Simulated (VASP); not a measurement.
# NbRu (Fm-3m) in VASP: single point with PBEsol

Aim: the single point of NbRu with PBEsol.

All numbers are computed with VASP 6.6.1; they aren't measurements. Logs are shortened: lines on timing, memory, paths and dates and some standing lists are left out, and cuts for length are marked.

### 1 The cell of the first run

It takes space group Fm-3m (No. 225, cubic). The conventional cell has a = 5.054 Å, b = 5.054 Å, c = 5.054 Å, α = 90.00°, β = 90.00°, γ = 90.00°. Nb (site symmetry m-3m) has 6 Ru at 2.53 Å within 3.3 Å. Ru (site symmetry m-3m) has 6 Nb at 2.53 Å within 3.3 Å.

### 2 Single point, PBEsol

The input, INCAR:

```
SYSTEM = NbRu
PREC = Accurate
ENCUT = 520
EDIFF = 1E-7
ISMEAR = 0
SIGMA = 0.15
LREAL = .FALSE.
LASPH = .TRUE.
NELM = 80
ALGO = Normal
ISIF = 2
LWAVE = .FALSE.
LCHARG = .FALSE.
GGA = PS
NBANDS = 20
```

The input, KPOINTS:

```
regular mesh
0
G
  16 16 16
  0 0 0
```

The input, POSCAR:

```
NbRu
1.0
    3.3695232996      0.8423808249      0.8423808249
    0.8423808249      3.3695232996      0.8423808249
    0.8423808249      0.8423808249      3.3695232996
Nb Ru
1 1
Direct
    0.0000000000      0.0000000000      0.0000000000
    0.5000000000      0.5000000000      0.5000000000
```

Potentials or basis: VASP PAW PBE potentials, release 64 (Nb_sv, Ru_pv).

Run with:

```console
$ cat potpaw_PBE.64/Nb_sv/POTCAR potpaw_PBE.64/Ru_pv/POTCAR > POTCAR
$ mpirun -np 1 vasp_std > vasp.out
```

OUTCAR:

```text
SYSTEM = NbRu
   PREC = Accurate
   ENCUT = 520
   EDIFF = 1E-7
   ISMEAR = 0
   LREAL = .FALSE.
   LASPH = .TRUE.
   NELM = 80
   ISIF = 2
   GGA = PS

 ion  position               nearest neighbor table
   1  0.000  0.000  0.000-   2 2.53   2 2.53   2 2.53   2 2.53   2 2.53   2 2.53
   2  0.500  0.500  0.500-   1 2.53   1 2.53   1 2.53   1 2.53   1 2.53   1 2.53

  LATTYP: Found a face centered cubic cell.
 ALAT       =     5.0542849494

  Lattice vectors:

 A1 = (   3.3695232996,   0.8423808249,   0.8423808249)
 A2 = (   0.8423808249,   3.3695232996,   0.8423808249)
 A3 = (   0.8423808249,   0.8423808249,   3.3695232996)

Analysis of symmetry for initial positions (statically):
=====================================================================
 Subroutine PRICEL returns:
 Original cell was already a primitive cell.

 Routine SETGRP: Setting up the symmetry group for a
 face centered cubic supercell.

 Subroutine GETGRP returns: Found 48 space group operations
 (whereof 48 operations were pure point group operations)
 out of a pool of 48 trial point group operations.

The static configuration has the point symmetry O_h .

Analysis of symmetry for dynamics (positions and initial velocities):
=====================================================================
 Subroutine PRICEL returns:
 Original cell was already a primitive cell.

 Routine SETGRP: Setting up the symmetry group for a
 face centered cubic supercell.

 Subroutine GETGRP returns: Found 48 space group operations
 (whereof 48 operations were pure point group operations)
 out of a pool of 48 trial point group operations.

The dynamic configuration has the point symmetry O_h .

 Subroutine INISYM returns: Found 48 space group operations
 (whereof 48 operations are pure point group operations),
 and found     1 'primitive' translations

----------------------------------------------------------------------------------------

                                     Primitive cell

  volume of cell :      32.2789

  direct lattice vectors                    reciprocal lattice vectors
     3.369523300  0.842380825  0.842380825     0.329753206 -0.065950641 -0.065950641
     0.842380825  3.369523300  0.842380825    -0.065950641  0.329753206 -0.065950641
     0.842380825  0.842380825  3.369523300    -0.065950641 -0.065950641  0.329753206

  length of vectors
     3.573919162  3.573919162  3.573919162     0.342689584  0.342689584  0.342689584

  position of ions in fractional coordinates (direct lattice)
     0.000000000  0.000000000  0.000000000
     0.500000000  0.500000000  0.500000000

  ion indices of the primitive-cell ions
   primitive index   ion index
                 1           1
                 2           2

----------------------------------------------------------------------------------------

 KPOINTS: regular mesh

Automatic generation of k-mesh.
 Grid dimensions read from file:
 generate k-points for:   16   16   16

 Generating k-lattice:

  Cartesian coordinates                     Fractional coordinates (reciprocal lattice)
     0.020609575 -0.004121915 -0.004121915     0.062500000 -0.000000000 -0.000000000
    -0.004121915  0.020609575 -0.004121915    -0.000000000  0.062500000 -0.000000000
    -0.004121915 -0.004121915  0.020609575    -0.000000000 -0.000000000  0.062500000

  Length of vectors
     0.021418099  0.021418099  0.021418099

  Shift w.r.t. Gamma in fractional coordinates (k-lattice)
     0.000000000  0.000000000  0.000000000

 Subroutine IBZKPT returns following result:
 ===========================================

 Found    145 irreducible k-points:

 Following reciprocal coordinates:
            Coordinates               Weight
  0.000000  0.000000  0.000000      1.000000
  0.062500  0.000000  0.000000      8.000000
  0.125000  0.000000  0.000000      8.000000
  0.187500  0.000000  0.000000      8.000000
  0.250000  0.000000  0.000000      8.000000
  0.312500  0.000000  0.000000      8.000000
[... 16 lines left out ...]
 -0.125000  0.062500 -0.000000     24.000000
 -0.062500  0.062500  0.000000     12.000000
 [... further k-points ...]
   k-points           NKPTS =    145   k-points in BZ     NKDIM =    145   number of bands    NBANDS=     20
   number of dos      NEDOS =    301   number of ions     NIONS =      2
   total plane-waves  NPLWV =  21952
   dimension x,y,z NGX =    28 NGY =   28 NGZ =   28
   dimension x,y,z NGXF=    56 NGYF=   56 NGZF=   56
   ions per type =               1   1
   NGX,Y,Z   is equivalent  to a cutoff of  13.02, 13.02, 13.02 a.u.
   NGXF,Y,Z  is equivalent  to a cutoff of  26.05, 26.05, 26.05 a.u.
 SYSTEM =  NbRu
   PREC   = accura    normal or accurate (medium, high low for compatibility)
   ISTART =      0    job   : 0-new  1-cont  2-samecut
   ICHARG =      2    charge: 1-file 2-atom 10-const
   ISPIN  =      1    spin polarized calculation?
   LNONCOLLINEAR =      F non collinear calculations
   LSORBIT =      F    spin-orbit coupling
   LASPH  =      T    aspherical Exc in radial PAW
   ENCUT  =  520.0 eV  38.22 Ry    6.18 a.u.   6.65  6.65  6.65*2*pi/ulx,y,z
   NELM   =     80;   NELMIN=  2; NELMDL= -5     # of ELM steps
   EDIFF  = 0.1E-06   stopping-criterion for ELM
   LREAL  =      F    real-space projection
   EDIFFG = 0.1E-05   stopping-criterion for IOM
   NSW    =      0    number of steps for IOM
   IBRION =     -1    ionic relax: 0-MD 1-quasi-New 2-CG
   NFREE  =      0    steps in history (QN), initial steepest desc. (CG)
   ISIF   =      2    stress and relaxation
   ISYM   =      2    0-nonsym 1-usesym 2-fastsym
   POTIM  = 0.5000    time-step for ionic-motion
   TEBEG  =    0.0;   TEEND  =   0.0 temperature during run
   PSTRESS=    0.0 pullay stress
   NELECT =      27.0000    total number of electrons
   NUPDOWN=      -1.0000    fix difference up-down
   EMIN   =  10.00;   EMAX   =-10.00  energy-range for DOS
   EFERMI =   0.00;   METHOD = LEGACY
   ISMEAR =     0;   SIGMA  =   0.15  broadening in eV -4-tet -1-fermi 0-gaus
   EFERMI_NEDOS =   21; number of points for ismear=-14 and -15
   IALGO  =     38    algorithm
   IMIX   =      4    mixing-type and parameters
     AMIX     =   0.40;   BMIX     =  1.00
     AMIX_MAG =   1.60;   BMIX_MAG =  1.00
  volume/ion in A,a.u.               =      16.14       108.91
  Fermi-wavevector in a.u.,A,eV,Ry     =   1.542492  2.914888 32.372107  2.379283
  Thomas-Fermi vector in A             =   2.648289
   LORBIT       =      0    0 simple, 1 ext, 2 COOP (PROOUT), +10 PAW based schemes
   GGA     = PS    functional components
   LHFCALC =     F    Hartree Fock is set to
   AEXX    =    0.0000 exact exchange contribution
   IVDW    =     0    specifies the selected vdW correction
   LEPSILON=     F    determine dielectric tensor
   LRPA    =     F    only Hartree local field effects (RPA)
 non-spin polarized calculation
 Gauss-broadening in eV      SIGMA  =   0.15
  energy-cutoff  :      520.00
  volume of cell :       32.28
 maximum number of plane-waves:       893
   NGX = 13   NGY = 13   NGZ = 13

 number of electron      27.0000004 magnetization

 Free energy of the ion-electron system (eV)
  ---------------------------------------------------
  ext. energy  EPLUGINS =         0.00000000
  ---------------------------------------------------
  free energy    TOTEN  =       -20.22320315 eV

  energy without entropy =      -20.20737842  energy(sigma->0) =      -20.21529078

 E-fermi :  11.7262     XC(G=0): -13.0939

 val. band max:       11.7200005804   @ k =   0.5000   0.3125   0.0000
 cond. band min:      11.7319159622   @ k =  -0.3750   0.1250  -0.0000
 fundamental gap:      0.0119153818
 Fermi energy:        11.7262473945

 k-point     1 :       0.0000    0.0000    0.0000
  band No.  band energies     occupation
      1     -43.3443      2.00000
      2     -30.6455      2.00000
      3     -30.6455      2.00000
      4     -30.6455      2.00000
      5     -19.3494      2.00000
      6     -19.3494      2.00000
[... 12 lines left out ...]
     19      19.4914      0.00000
     20      23.1912      0.00000

 k-point     2 :       0.0625    0.0000    0.0000
  band No.  band energies     occupation
      1     -43.3442      2.00000
      2     -30.6456      2.00000
      3     -30.6453      2.00000
      4     -30.6453      2.00000
      5     -19.3597      2.00000
      6     -19.3536      2.00000
[... 12 lines left out ...]
     19      19.6689      0.00000
     20      23.2298      0.00000

 k-point     3 :       0.1250    0.0000    0.0000
  band No.  band energies     occupation
      1     -43.3439      2.00000
      2     -30.6458      2.00000
      3     -30.6449      2.00000
      4     -30.6449      2.00000
      5     -19.3892      2.00000
      6     -19.3658      2.00000
[... 12 lines left out ...]
     19      20.1730      0.00000
     20      23.4034      0.00000

 k-point     4 :       0.1875    0.0000    0.0000
  band No.  band energies     occupation
      1     -43.3434      2.00000
      2     -30.6462      2.00000
      3     -30.6444      2.00000
      4     -30.6444      2.00000
      5     -19.4329      2.00000
      6     -19.3839      2.00000
[... 12 lines left out ...]
     19      20.8825      0.00000
     20      22.1790      0.00000

 k-point     5 :       0.2500    0.0000    0.0000
  band No.  band energies     occupation
      1     -43.3428      2.00000
      2     -30.6466      2.00000
      3     -30.6436      2.00000
      4     -30.6436      2.00000
      5     -19.4840      2.00000
      6     -19.4053      2.00000
[... 12 lines left out ...]
     19      20.3821      0.00000
     20      22.1306      0.00000

 k-point     6 :       0.3125    0.0000    0.0000
  band No.  band energies     occupation
      1     -43.3423      2.00000
      2     -30.6471      2.00000
      3     -30.6429      2.00000
      4     -30.6429      2.00000
      5     -19.5346      2.00000
      6     -19.4265      2.00000
[... 12 lines left out ...]
     19      18.8503      0.00000
     20      23.1415      0.00000

 k-point     7 :       0.3750    0.0000    0.0000
  band No.  band energies     occupation
      1     -43.3418      2.00000
      2     -30.6475      2.00000
      3     -30.6423      2.00000
      4     -30.6423      2.00000
      5     -19.5770      2.00000
      6     -19.4445      2.00000
[... 12 lines left out ...]
     19      17.3753      0.00000
     20      23.3798      0.00000
[... 277 lines left out ...]
 k-point    20 :      -0.3125    0.0625   -0.0000
  band No.  band energies     occupation
      1     -43.3416      2.00000
      2     -30.6532      2.00000
      3     -30.6433      2.00000
      4     -30.6402      2.00000
      5     -19.5510      2.00000
      6     -19.4407      2.00000
[... 12 lines left out ...]
     19      18.5212      0.00000
     20      23.4868      0.00000

 k-point    21 :      -0.2500    0.0625   -0.0000
  band No.  band energies     occupation
      1     -43.3423      2.00000
      2     -30.6532      2.00000
      3     -30.6429      2.00000
      4     -30.6403      2.00000
      5     -19.5068      2.00000
      6     -19.4220      2.00000
[... 12 lines left out ...]
     19      20.0704      0.00000
     20      22.5803      0.00000

 k-point    22 :      -0.1875    0.0625   -0.0000
  band No.  band energies     occupation
      1     -43.3429      2.00000
      2     -30.6523      2.00000
      3     -30.6430      2.00000
      4     -30.6410      2.00000
      5     -19.4590      2.00000
      6     -19.4008      2.00000
[... 12 lines left out ...]
     19      21.1556      0.00000
     20      22.0669      0.00000

 k-point    23 :      -0.1250    0.0625   -0.0000
  band No.  band energies     occupation
      1     -43.3435      2.00000
      2     -30.6505      2.00000
      3     -30.6435      2.00000
      4     -30.6422      2.00000
      5     -19.4144      2.00000
      6     -19.3803      2.00000
[... 12 lines left out ...]
     19      20.5396      0.00000
     20      23.2436      0.00000

 k-point    24 :      -0.0625    0.0625    0.0000
  band No.  band energies     occupation
      1     -43.3440      2.00000
      2     -30.6481      2.00000
      3     -30.6443      2.00000
      4     -30.6437      2.00000
      5     -19.3794      2.00000
      6     -19.3638      2.00000
[... 12 lines left out ...]
     19      19.9553      0.00000
     20      23.4230      0.00000

 [... further k-points ...]

------------------------ aborting loop because EDIFF is reached ----------------------------------------

  FORCE on cell =-STRESS in cart. coord.  units (eV):
  Direction    XX          YY          ZZ          XY          YZ          ZX
  --------------------------------------------------------------------------------------
  -------------------------------------------------------------------------------------
  Total        2.1745039      2.1745039      2.1745039      0.0000000      0.0000000     -0.0000000
  in kB      107.9323401    107.9323401    107.9323401      0.0000000      0.0000000     -0.0000000
  external PRESSURE =     107.9323401 kB  Pullay stress =       0.0000000 kB

 VOLUME and BASIS-vectors are now :
 -----------------------------------------------------------------------------
  energy-cutoff  :      520.00
  volume of cell :       32.28
      direct lattice vectors                 reciprocal lattice vectors
     3.369523300  0.842380825  0.842380825     0.329753206 -0.065950641 -0.065950641
     0.842380825  3.369523300  0.842380825    -0.065950641  0.329753206 -0.065950641
     0.842380825  0.842380825  3.369523300    -0.065950641 -0.065950641  0.329753206

 POSITION                                       TOTAL-FORCE (eV/Angst)
 -----------------------------------------------------------------------------------
      0.00000      0.00000      0.00000        -0.000000      0.000000     -0.000000
      2.52714      2.52714      2.52714         0.000000     -0.000000      0.000000
 -----------------------------------------------------------------------------------
    total drift:                                0.000000      0.000000      0.000000

  FREE ENERGIE OF THE ION-ELECTRON SYSTEM (eV)
  ---------------------------------------------------
  free  energy   TOTEN  =       -20.2232031502 eV

  energy  without entropy=      -20.2073784189  energy(sigma->0) =      -20.21529078
```

It took 1.8 min on 1 thread of Intel Xeon Platinum 8375C at 2.90GHz (Ice Lake), shared host; peak memory 0.23 GiB.

Results:

- Free energy: -20.2232 eV
- Pressure: 10.8 GPa
- Band gap on the k mesh: zero (an odd number of electrons rules out a gap without spin polarisation)

Caveat: the cell stands under pressure; the PAW data sets were made with another functional, which shifts forces and pressure a little.
